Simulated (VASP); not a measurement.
BaTe (rock salt): computed properties

The numbers are results of PBE GGA, VASP's PBE PAW potentials (set 64) (plane waves; VASP), not measurements.

```
Item                                                                                                                 Result
---------------------------------------------  ----------------------------------------------------------------------------
space group                                                                                                     Fm-3m (225)
cell                                           a = 7.0881 Å, b = 7.0881 Å, c = 7.0881 Å, α = 90.00°, β = 90.00°, γ = 90.00°
volume per atom                                                                                              44.51 Å^3/atom
band gap (over mesh and band path)                                                                                  1.60 eV
smallest direct gap (over mesh and band path)                                                                       1.98 eV
Hill bulk modulus                                                                                                  285 kbar
Hill shear modulus                                                                                                 16.7 GPa
Poisson's ratio                                                                                                       0.255
band-edge character                                                                                        indirect, Γ to X
density                                                                                                          4.94 g/cm³
optical Γ-point spectrum                                                                                       89 (×3) cm⁻¹
C11                                                                                                                67.1 GPa
C12                                                                                                                 9.2 GPa
C44                                                                                                                11.3 GPa
```

```
BaTe
1.0
    0.00000     3.54406     3.54406
    3.54406     0.00000     3.54406
    3.54406     3.54406     0.00000
Ba Te
1 1
Cartesian
  0.00000   0.00000   0.00000
  3.54406   3.54406   3.54406
```

Measured: a 7.007 Å (computed value off by +1.2 %), as given by M J Lucero et al., Journal of Physics Condensed Matter (2012), arXiv:1111.4515. The calculation is for a static lattice, while the measured a holds thermal and zero-point effects, which are part of the difference.  Unless said otherwise, spin-orbit coupling is left out, though it shifts the bands of the heavy elements here.

The compound is BaTe in the rock salt structure. It was relaxed first. Symmetry was kept, so distortions that lower it aren't found. The optical Γ-point modes leave out LO–TO splitting, which would raise the longitudinal mode above the other two.
